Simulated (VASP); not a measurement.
# Gap, carriers and strain in CdCl2 (P-1)

Wanted: where the band edges of CdCl2 lie, how heavy the carriers are and how strain moves the gap. The start is a computed cell from the Materials Project.

Calculated with VASP 6.6.1; LDA; plane waves and PAW (Cd, Cl), in the first sound run; inputs show where later runs differ.

## Step 1: Starting point

The structure is triclinic, space group P-1 (No. 2). The conventional cell has a = 3.858 Å, b = 3.858 Å, c = 6.217 Å, α = 83.27°, β = 84.05°, γ = 60.22°. Nearest to Cd lie 6 Cl at 2.65 to 2.66 Å. Cl has 3 Cd at 2.65 to 2.66 Å nearest. Farther neighbours and most contacts between anions are not listed.

Structure file:

```xyz
3
Lattice="3.8576 0.0000 0.0000 1.9162 3.3484 0.0000 0.6447 0.4711 6.1655" Properties=species:S:1:pos:R:3 pbc="T T T"
Cd    2.8869    1.6742    0.0000
Cl    4.8151    2.7886    1.4370
Cl    1.6034    1.0308    4.7285
```

## Step 2: Relaxation of the atoms

The cell is kept as given; the atoms are relaxed first, so that no residual force shifts the band edges.

INCAR

```
SYSTEM = CdCl2
PREC = Accurate
ENCUT = 400
EDIFF = 1E-06
NELM = 100
ISMEAR = 0
SIGMA = 0.02
LREAL = .FALSE.
ALGO = Normal
GGA = CA
NBANDS = 19
LORBIT = 11
LWAVE = .FALSE.
LCHARG = .FALSE.
KPAR = 4
IBRION = 2
NSW = 40
ISIF = 2
EDIFFG = -0.005
```

POSCAR

```
CdCl2
1.0
    3.8576180000      0.0000000000      0.0000000000
    1.9161800000      3.3483750000      0.0000000000
    0.6446740000      0.4710960000      6.1654530000
Cd Cl
1 2
Direct
    0.5000000000      0.5000000000      0.0000000000
    0.8118450000      0.8000380000      0.2330700000
    0.1881550000      0.1999620000      0.7669300000
```

KPOINTS

```
Automatic mesh
0
Gamma
8 8 6
0 0 0
```

The projector-augmented-wave data sets are Cd and Cl (LDA family, release 64).

Run with:

```sh
> mpirun -np 4 vasp_std
```

The program printed:

```text
[banner, memory and clock lines left out]
running    4 mpi-ranks, on    1 nodes
 distrk:  each k-point on    1 cores,    4 groups
 distr:  one band on    1 cores,    1 groups

 POSCAR found type information on POSCAR CdCl
 POSCAR found :  2 types and       3 ions
 LDA part: xc-table for (Slater(with rela. corr.)+CA(PZ))
 , standard interpolation
 POSCAR, INCAR and KPOINTS ok, starting setup
 FFT: planning ... GRIDC
 FFT: planning ... GRID_SOFT
 FFT: planning ... GRID
 WAVECAR not read
 entering main loop
       N       E                     dE             d eps       ncg     rms          rms(c)
DAV:   1     0.155533125832E+03    0.15553E+03   -0.10973E+04  7480   0.997E+02
DAV:   2    -0.363994884186E+00   -0.15590E+03   -0.15136E+03  9028   0.266E+02
DAV:   3    -0.969530256789E+01   -0.93313E+01   -0.93014E+01  8705   0.668E+01
DAV:   4    -0.979207216636E+01   -0.96770E-01   -0.96737E-01  9616   0.714E+00
DAV:   5    -0.979342442953E+01   -0.13523E-02   -0.13522E-02  9331   0.798E-01    0.797E+00
DAV:   6    -0.923350882051E+01    0.55992E+00   -0.95671E-01  8944   0.134E+01    0.659E+00
DAV:   7    -0.918381545024E+01    0.49693E-01   -0.27866E-01  8964   0.401E+00    0.312E+00
DAV:   8    -0.917686884403E+01    0.69466E-02   -0.62016E-02  8532   0.281E+00    0.524E-01
DAV:   9    -0.917566207531E+01    0.12068E-02   -0.78545E-03  8921   0.121E+00    0.196E-01
DAV:  10    -0.917564137334E+01    0.20702E-04   -0.64244E-04  9216   0.181E-01    0.343E-02
DAV:  11    -0.917562975953E+01    0.11614E-04   -0.88480E-05  8395   0.109E-01    0.217E-02
DAV:  12    -0.917563368470E+01   -0.39252E-05   -0.15543E-05  8085   0.321E-02    0.420E-03
DAV:  13    -0.917563366584E+01    0.18858E-07   -0.13643E-06  5219   0.150E-02
   1 F= -.91756337E+01 E0= -.91756337E+01  d E =-.917563E+01
 curvature:   0.00 expect dE= 0.000E+00 dE for cont linesearch  0.000E+00
 trial: gam= 0.00000 g(F)=  0.998E-02 g(S)=  0.000E+00 ort = 0.000E+00 (trialstep = 0.100E+01)
 search vector abs. value=  0.998E-02
 bond charge predicted
       N       E                     dE             d eps       ncg     rms          rms(c)
DAV:   1    -0.918146916731E+01   -0.58355E-02   -0.88173E-01  7448   0.439E+00    0.520E-01
DAV:   2    -0.918438807105E+01   -0.29189E-02   -0.32473E-02  8696   0.108E+00    0.167E-01
DAV:   3    -0.918430132591E+01    0.86745E-04   -0.27715E-04  9670   0.119E-01    0.113E-01
DAV:   4    -0.918426849357E+01    0.32832E-04   -0.39611E-04  8155   0.106E-01    0.305E-02
DAV:   5    -0.918426698033E+01    0.15132E-05   -0.61247E-05  8009   0.453E-02    0.143E-02
DAV:   6    -0.918426351268E+01    0.34676E-05   -0.85694E-06  8358   0.164E-02    0.460E-03
DAV:   7    -0.918426316281E+01    0.34987E-06   -0.35872E-06  7760   0.935E-03
   2 F= -.91842632E+01 E0= -.91842632E+01  d E =-.862950E-02
[...]
3 F= -.91936969E+01 E0= -.91936969E+01  d E =-.180633E-01
[...]
4 F= -.91937277E+01 E0= -.91937277E+01  d E =-.180941E-01
[...]
5 F= -.91937214E+01 E0= -.91937214E+01  d E =-.180877E-01
[...]
6 F= -.91937308E+01 E0= -.91937308E+01  d E =-.942448E-05
 trial-energy change:   -0.000009  1 .order   -0.000010   -0.000012   -0.000007
 step:   4.2524(harm=  4.2524)  dis= 0.00137  next Energy=    -9.193738 (dE=-0.162E-04)
 bond charge predicted
       N       E                     dE             d eps       ncg     rms          rms(c)
DAV:   1    -0.919372299658E+01    0.80141E-05   -0.48682E-03  7448   0.329E-01    0.341E-02
DAV:   2    -0.919373902032E+01   -0.16024E-04   -0.17800E-04  8848   0.807E-02    0.109E-02
DAV:   3    -0.919373858506E+01    0.43527E-06   -0.15222E-06  8773   0.899E-03
   7 F= -.91937386E+01 E0= -.91937386E+01  d E =-.172027E-04
 curvature:  -2.13 expect dE=-0.270E-05 dE for cont linesearch -0.551E-07
 trial: gam= 0.10882 g(F)=  0.127E-05 g(S)=  0.000E+00 ort = 0.444E-06 (trialstep = 0.207E+01)
 search vector abs. value=  0.146E-05
 reached required accuracy - stopping structural energy minimisation
```

It took 71 s on 4 MPI ranks of Intel Xeon 6975P-C (Granite Rapids), shared host; peak memory 1.2 GiB.

The logs omit lines about the potential files and the build; timing stands in the text.

From OUTCAR (step 2):

```text
ion  position               nearest neighbor table
   1  0.500  0.500  0.000-   2 2.65   3 2.65   3 2.65   2 2.65   2 2.66   3 2.66
   2  0.812  0.800  0.233-   1 2.65   1 2.65   1 2.66
   3  0.188  0.200  0.767-   1 2.65   1 2.65   1 2.66

  LATTYP: Found a triclinic cell.
 ALAT       =     3.8578959205
 B/A-ratio  =     2.4168050956
 C/A-ratio  =     4.4220188651
 COS(alpha) =     0.0009748485
 COS(beta)  =     0.6500702046
 COS(gamma) =     0.7493429965

 Subroutine GETGRP returns: Found  2 space group operations
 (whereof  2 operations were pure point group operations)

The static configuration has the point symmetry S_2 .

 Found    196 irreducible k-points:

   k-points           NKPTS =    196   k-points in BZ     NKDIM =    196   number of bands    NBANDS=     19

   dimension x,y,z NGX =    28 NGY =   28 NGZ =   42
   dimension x,y,z NGXF=    56 NGYF=   56 NGZF=   84

   ENCUT  =  400.0 eV  29.40 Ry    5.42 a.u.   6.29  6.29 10.14*2*pi/ulx,y,z

   NELECT =      26.0000    total number of electrons

 k-points in reciprocal lattice and weights: Automatic mesh
   0.00000000  0.00000000  0.00000000       0.003
   0.12500000  0.00000000  0.00000000       0.005
   0.25000000  0.00000000  0.00000000       0.005
   0.37500000  0.00000000 -0.00000000       0.005
   0.50000000  0.00000000  0.00000000       0.003
   0.00000000  0.12500000 -0.00000000       0.005
   0.12500000  0.12500000 -0.00000000       0.005
   0.25000000  0.12500000 -0.00000000       0.005
   0.37500000  0.12500000 -0.00000000       0.005
[...]
0.37500000  0.50000000  0.50000000       0.005
   0.50000000  0.50000000  0.50000000       0.003

 average (electrostatic) potential at core
       1 -41.0161       2 -98.4858       3 -98.4858

 E-fermi :  -0.8642

 k-point     1 :       0.0000    0.0000    0.0000
  band No.  band energies     occupation
    ...
      9      -1.7173      2.00000
     10      -1.6747      2.00000
     11      -1.2704      2.00000
     12      -1.1451      2.00000
     13      -1.0785      2.00000
     14       2.3893      0.00000
     15       4.9351      0.00000
     16       7.9030      0.00000
     17       7.9984      0.00000
     18       8.8264      0.00000
    ...

 k-point     2 :       0.1250    0.0000    0.0000
  band No.  band energies     occupation
    ...
      9      -2.1444      2.00000
     10      -1.8471      2.00000
     11      -1.4664      2.00000
     12      -1.2306      2.00000
     13      -1.0918      2.00000
     14       2.9169      0.00000
     15       5.4618      0.00000
     16       7.0978      0.00000
     17       8.2169      0.00000
     18       9.2251      0.00000
    ...

 k-point     3 :       0.2500    0.0000    0.0000
  band No.  band energies     occupation
    ...
      9      -2.8678      2.00000
     10      -2.1875      2.00000
     11      -2.1036      2.00000
     12      -1.2278      2.00000
     13      -1.0834      2.00000
     14       3.7722      0.00000
     15       5.8998      0.00000
     16       7.1032      0.00000
     17       8.6384      0.00000
     18       9.0506      0.00000
    ...

  Total       -1.0993152     -1.1344455     -0.5487026      0.0253607     -0.0001313     -0.0001890
  in kB      -22.1164034    -22.8231677    -11.0389893      0.5102144     -0.0026413     -0.0038016
  external PRESSURE =     -18.6595202 kB  Pullay stress =       0.0000000 kB

  energy-cutoff  :      400.00
  volume of cell :       79.64
      direct lattice vectors                 reciprocal lattice vectors
     3.857618000  0.000000000  0.000000000     0.259227326 -0.148348443 -0.015770254
     1.916180000  3.348375000  0.000000000     0.000000000  0.298652331 -0.022819721
     0.644674000  0.471096000  6.165453000     0.000000000  0.000000000  0.162194084

 POSITION                                       TOTAL-FORCE (eV/Angst)
 -----------------------------------------------------------------------------------
      2.88690      1.67419      0.00000         0.000000      0.000000      0.000000
      4.81348      2.79081      1.38183        -0.002053      0.002241     -0.001983
      1.60500      1.02866      4.78363         0.002053     -0.002241      0.001983
 -----------------------------------------------------------------------------------
    total drift:                                0.000000      0.000000     -0.000000

  FREE ENERGIE OF THE ION-ELECTRON SYSTEM (eV)
  ---------------------------------------------------
  free  energy   TOTEN  =        -9.1937385851 eV

  energy  without entropy=       -9.1937385851  energy(sigma->0) =       -9.19373859

 reached required accuracy - stopping structural energy minimisation

 total charge
# of ion       s       p       d       tot
------------------------------------------
    1        0.349   0.258   9.606  10.213
    2        1.599   3.477   0.000   5.077
    3        1.599   3.477   0.000   5.077
--------------------------------------------------
tot          3.548   7.213   9.606  20.367

[... 3 further parts left out ...]
```

The gap is read on the k-mesh alone, so it is an upper bound where the band edges lie off the mesh. The run keeps the 2 symmetry operations of its start, so it cannot find a distortion of lower symmetry.

Step by step:

```
step  energy less that of the first step (eV)  largest force (eV/Å)
   1                                   0.0000                0.3216
   2                                  -0.0086                0.2352
   3                                  -0.0181                0.0150
   4                                  -0.0181                0.0061
   5                                  -0.0181                0.0089
   6                                  -0.0181                0.0058
   7                                  -0.0181                0.0036
```

The atoms that moved most (Å):

```
atom      dx      dy      dz  length
 Cl3   0.002  -0.002   0.055   0.055
 Cl2  -0.002   0.002  -0.055   0.055
```

Final coordinates:

```xyz
3
Lattice="3.8576 0.0000 0.0000 1.9162 3.3484 0.0000 0.6447 0.4711 6.1655" Properties=species:S:1:pos:R:3 pbc="T T T"
Cd    2.8869    1.6742    0.0000
Cl    4.8135    2.7908    1.3818
Cl    1.6050    1.0287    4.7836
```

This step gave:

| Quantity | Value |
| --- | --- |
| SCF cycles | 41 |
| electrons | 26 |
| bands | 19 |
| irreducible k-points | 196 |
| symmetry operations | 2 |
| free energy (TOTEN) | -9.194 eV |
| Fermi energy | -0.8642 eV |
| pressure | -1.866 GPa |
| metallic | no |
| valence top at k | 0.25, 0.5, 0.3333 |
| conduction bottom at k | 0, 0, 0 |
| least direct gap at k | 0, 0, 0 |
| gap on the k-mesh | 3.405 eV |
| least direct gap on the k-mesh | 3.468 eV |

The relaxation ends 6.0 meV an atom lower, with a largest force of 0.0036 eV/Å.

## Step 3: Bands on a dense mesh

A dense even mesh and a path are solved together, since either alone can miss a band edge.

INCAR: that of step 2 with these lines changed.

```diff
@@ -10,3 +10,3 @@
 GGA = CA
-NBANDS = 19
+NBANDS = 26
 LORBIT = 11
@@ -15,5 +15,2 @@
 KPAR = 4
-IBRION = 2
-NSW = 40
 ISIF = 2
-EDIFFG = -0.005
```

POSCAR

```
CdCl2
1.0
    3.8576180000      0.0000000000      0.0000000000
    1.9161800000      3.3483750000      0.0000000000
    0.6446740000      0.4710960000      6.1654530000
Cd Cl
1 2
Direct
    0.5000000000      0.5000000000      0.0000000000
    0.8119801272      0.8019492621      0.2241240807
    0.1880198728      0.1980507379      0.7758759193
```

KPOINTS

```
Automatic mesh
0
Gamma
12 12 6
0 0 0
```

KPOINTS_OPT

```
Line mode
24
Line-mode
Reciprocal
  0.00000000   0.00000000   0.50000000 X
  0.00000000   0.00000000   0.00000000 GAMMA

  0.00000000   0.00000000   0.00000000 GAMMA
  0.50000000   0.00000000   0.00000000 Y

  0.50000000   0.00000000   0.50000000 L
  0.00000000   0.00000000   0.00000000 GAMMA

  0.00000000   0.00000000   0.00000000 GAMMA
  0.00000000   0.50000000   0.00000000 Z

  0.00000000   0.50000000   0.50000000 N
  0.00000000   0.00000000   0.00000000 GAMMA

  0.00000000   0.00000000   0.00000000 GAMMA
  0.50000000   0.50000000   0.00000000 M

  0.50000000   0.50000000   0.50000000 R
  0.00000000   0.00000000   0.00000000 GAMMA
```

Run with:

```sh
> mpirun -np 4 vasp_std
```

The program printed:

```text
[... set-up lines as in an earlier step ...]
 entering main loop
       N       E                     dE             d eps       ncg     rms          rms(c)
DAV:   1     0.155471130204E+03    0.15547E+03   -0.10489E+04 22736   0.729E+02
DAV:   2    -0.815780024943E+00   -0.15629E+03   -0.14899E+03 27416   0.214E+02
DAV:   3    -0.971177965556E+01   -0.88960E+01   -0.88552E+01 27960   0.525E+01
DAV:   4    -0.978991475471E+01   -0.78135E-01   -0.78112E-01 28032   0.501E+00
DAV:   5    -0.979109365975E+01   -0.11789E-02   -0.11788E-02 28466   0.610E-01    0.861E+00
DAV:   6    -0.925353075613E+01    0.53756E+00   -0.64625E-01 26946   0.986E+00    0.697E+00
DAV:   7    -0.920084173823E+01    0.52689E-01   -0.21956E-01 27794   0.292E+00    0.308E+00
DAV:   8    -0.919435763753E+01    0.64841E-02   -0.49230E-02 27504   0.197E+00    0.525E-01
DAV:   9    -0.919378222096E+01    0.57542E-03   -0.44107E-03 28056   0.767E-01    0.215E-01
DAV:  10    -0.919373822026E+01    0.44001E-04   -0.37064E-04 27292   0.128E-01    0.424E-02
DAV:  11    -0.919373403804E+01    0.41822E-05   -0.11175E-04 27776   0.987E-02    0.292E-02
DAV:  12    -0.919373438083E+01   -0.34279E-06   -0.13122E-05 26908   0.243E-02    0.798E-03
DAV:  13    -0.919373457845E+01   -0.19762E-06   -0.16806E-06 26020   0.119E-02
   1 F= -.91937346E+01 E0= -.91937346E+01  d E =-.218067E-32
 Start KPOINTS_OPT (optional k-point list driver)
k-point batch [1-168\168]
       N       E                     dE             ncg
DAV:   1     0.133111386197E+05   -0.54830E+05     8792
DAV:   2    -0.131130992188E+05   -0.26424E+05    10492
DAV:   3    -0.146341173150E+05   -0.15210E+04    10540
DAV:   4    -0.146477592370E+05   -0.13642E+02    10844
DAV:   5    -0.146479636935E+05   -0.20446E+00    10794
DAV:   6    -0.146479678563E+05   -0.41627E-02    10794
DAV:   7    -0.146479679533E+05   -0.96998E-04    10726
DAV:   8    -0.146479679553E+05   -0.20400E-05     8208
DAV:   9    -0.146479679556E+05   -0.31486E-06     6874
```

Wall time 68 s (4 MPI ranks); peak memory 3.3 GiB.

From OUTCAR (step 3):

```text
The static configuration has the point symmetry S_2 .

 Found    436 irreducible k-points:

   k-points           NKPTS =    436   k-points in BZ     NKDIM =    436   number of bands    NBANDS=     26

   NELECT =      26.0000    total number of electrons

 E-fermi :  -0.8490

 k-point     1 :       0.0000    0.0000    0.0000
  band No.  band energies     occupation
    ...
      9      -1.7172      2.00000
     10      -1.6746      2.00000
     11      -1.2704      2.00000
     12      -1.1450      2.00000
     13      -1.0785      2.00000
     14       2.3892      0.00000
     15       4.9351      0.00000
     16       7.9030      0.00000
     17       7.9984      0.00000
     18       8.8266      0.00000
    ...

 k-point     2 :       0.0833    0.0000   -0.0000
  band No.  band energies     occupation
    ...
      9      -1.9168      2.00000
     10      -1.7686      2.00000
     11      -1.3178      2.00000
     12      -1.2195      2.00000
     13      -1.0914      2.00000
     14       2.6445      0.00000
     15       5.1872      0.00000
     16       7.4424      0.00000
     17       8.0854      0.00000
     18       9.1133      0.00000
    ...

  Total       -1.0935312     -1.1278649     -0.5418551      0.0257521     -0.0007616      0.0005123
  in kB      -22.0000399    -22.6907774    -10.9012280      0.5180902     -0.0153213      0.0103064
  external PRESSURE =     -18.5306818 kB  Pullay stress =       0.0000000 kB

 POSITION                                       TOTAL-FORCE (eV/Angst)
 -----------------------------------------------------------------------------------
      2.88690      1.67419      0.00000        -0.000000     -0.000000      0.000000
      4.81348      2.79081      1.38183        -0.002151      0.002321     -0.001742
      1.60500      1.02866      4.78363         0.002151     -0.002321      0.001742
 -----------------------------------------------------------------------------------
    total drift:                                0.000000      0.000000      0.000000

  FREE ENERGIE OF THE ION-ELECTRON SYSTEM (eV)
  ---------------------------------------------------
  free  energy   TOTEN  =        -9.1937345785 eV

  energy  without entropy=       -9.1937345785  energy(sigma->0) =       -9.19373458

[... 6 parts as in an earlier step ...]

[... 7 further parts left out ...]
```

Numbers from this step:

```
SCF cycles                        : 13
bands                             : 26
irreducible k-points              : 436
Fermi energy                      : -0.849 eV
pressure                          : -1.853 GPa
least gap on mesh and path        : 3.399 eV
least direct gap on mesh and path : 3.468 eV
valence top at k                  : 0.25, 0.4167, 0.1667
```

Electronic bands along the path, in eV, zero at the valence-band top; v1 is the highest filled band, c1 the lowest empty one:

```
          point     v4     v3     v2     v1    c1    c2    c3    c4
              X  -0.75  -0.68  -0.09  -0.04  4.27  5.80  8.91  8.92
0.48 of the way  -0.70  -0.67  -0.08  -0.08  3.85  5.89  8.91  8.95
              Γ  -0.66  -0.26  -0.14  -0.07  3.40  5.95  8.91  9.01
0.52 of the way  -1.21  -1.14  -0.22  -0.07  4.83  6.90  8.21  9.67
              Y  -1.65  -1.49  -0.31  -0.07  4.84  6.99  9.02  9.66
      jump to L  -1.62  -1.10  -0.18  -0.08  4.59  6.66  9.39  9.39
0.48 of the way  -1.21  -1.10  -0.18  -0.09  4.91  6.57  8.40  9.64
              Γ  -0.66  -0.26  -0.14  -0.07  3.40  5.95  8.91  9.01
0.52 of the way  -1.22  -1.14  -0.23  -0.07  4.83  6.93  8.20  9.67
              Z  -1.66  -1.46  -0.36  -0.06  4.84  7.04  9.06  9.66
      jump to N  -1.62  -1.13  -0.16  -0.06  4.57  6.62  9.37  9.41
0.48 of the way  -1.21  -1.09  -0.16  -0.09  4.89  6.58  8.37  9.64
              Γ  -0.66  -0.26  -0.14  -0.07  3.40  5.95  8.91  9.01
0.48 of the way  -1.17  -0.98  -0.13  -0.08  4.68  6.74  8.06  9.56
              M  -1.70  -1.46  -0.05  -0.03  4.65  6.67  8.63  9.54
      jump to R  -1.61  -1.11  -0.40  -0.18  4.73  7.04  8.96  9.79
0.52 of the way  -1.11  -1.00  -0.35  -0.15  4.66  7.09  8.02  9.53
              Γ  -0.66  -0.26  -0.14  -0.07  3.40  5.95  8.91  9.01
```

Of the projections kept (Cd, Cl), the largest for each band there; the rest of the weight can lie on other orbitals:

```
point       v4       v3       v2       v1       c1       c2       c3       c4
    X  Cl 0.97  Cl 0.97  Cl 0.85  Cl 0.85  Cl 0.53  Cd 0.57  Cd 0.93  Cd 0.93
    Γ  Cl 0.97  Cl 0.99  Cl 0.85  Cl 0.85  Cd 0.52  Cd 0.70  Cd 0.92  Cd 0.92
    Y  Cl 0.93  Cl 0.95  Cl 0.88  Cl 0.87  Cd 0.63  Cd 0.58  Cd 0.54  Cd 0.66
    L  Cl 0.93  Cl 0.95  Cl 0.88  Cl 0.88  Cd 0.64  Cd 0.53  Cd 0.77  Cd 0.83
    Γ  Cl 0.97  Cl 0.99  Cl 0.85  Cl 0.85  Cd 0.52  Cd 0.70  Cd 0.92  Cd 0.92
    Z  Cl 0.93  Cl 0.95  Cl 0.88  Cl 0.87  Cd 0.63  Cd 0.57  Cd 0.54  Cd 0.68
```

At this level the gap is 3.40 eV. At -1.9 GPa the cell is away from the equilibrium volume of this level: left free, it would shrink.

(Part 1 of 11 ends here.)

[Lines on the potential files, build, host, timing and source positions are cut from VASP's logs without a mark.]

[Logs are printed without paths, hosts, clocks, repeated set-up lines and the standing remarks that a program may print on its own settings, such as how far it seeks lower states.]

[Hosts, paths, dates, database ids (printed as entryN), source tags and the programs' standing remarks are cut or masked in the printed files.]

[In band tables of VASP the shares of atoms and orbitals are scaled to a sum of 1 inside the atoms' spheres.]

[Gaps and slopes under strain along one axis are those of the sampled path and mesh points; where strain splits equal valleys, another of them can be the edge.]
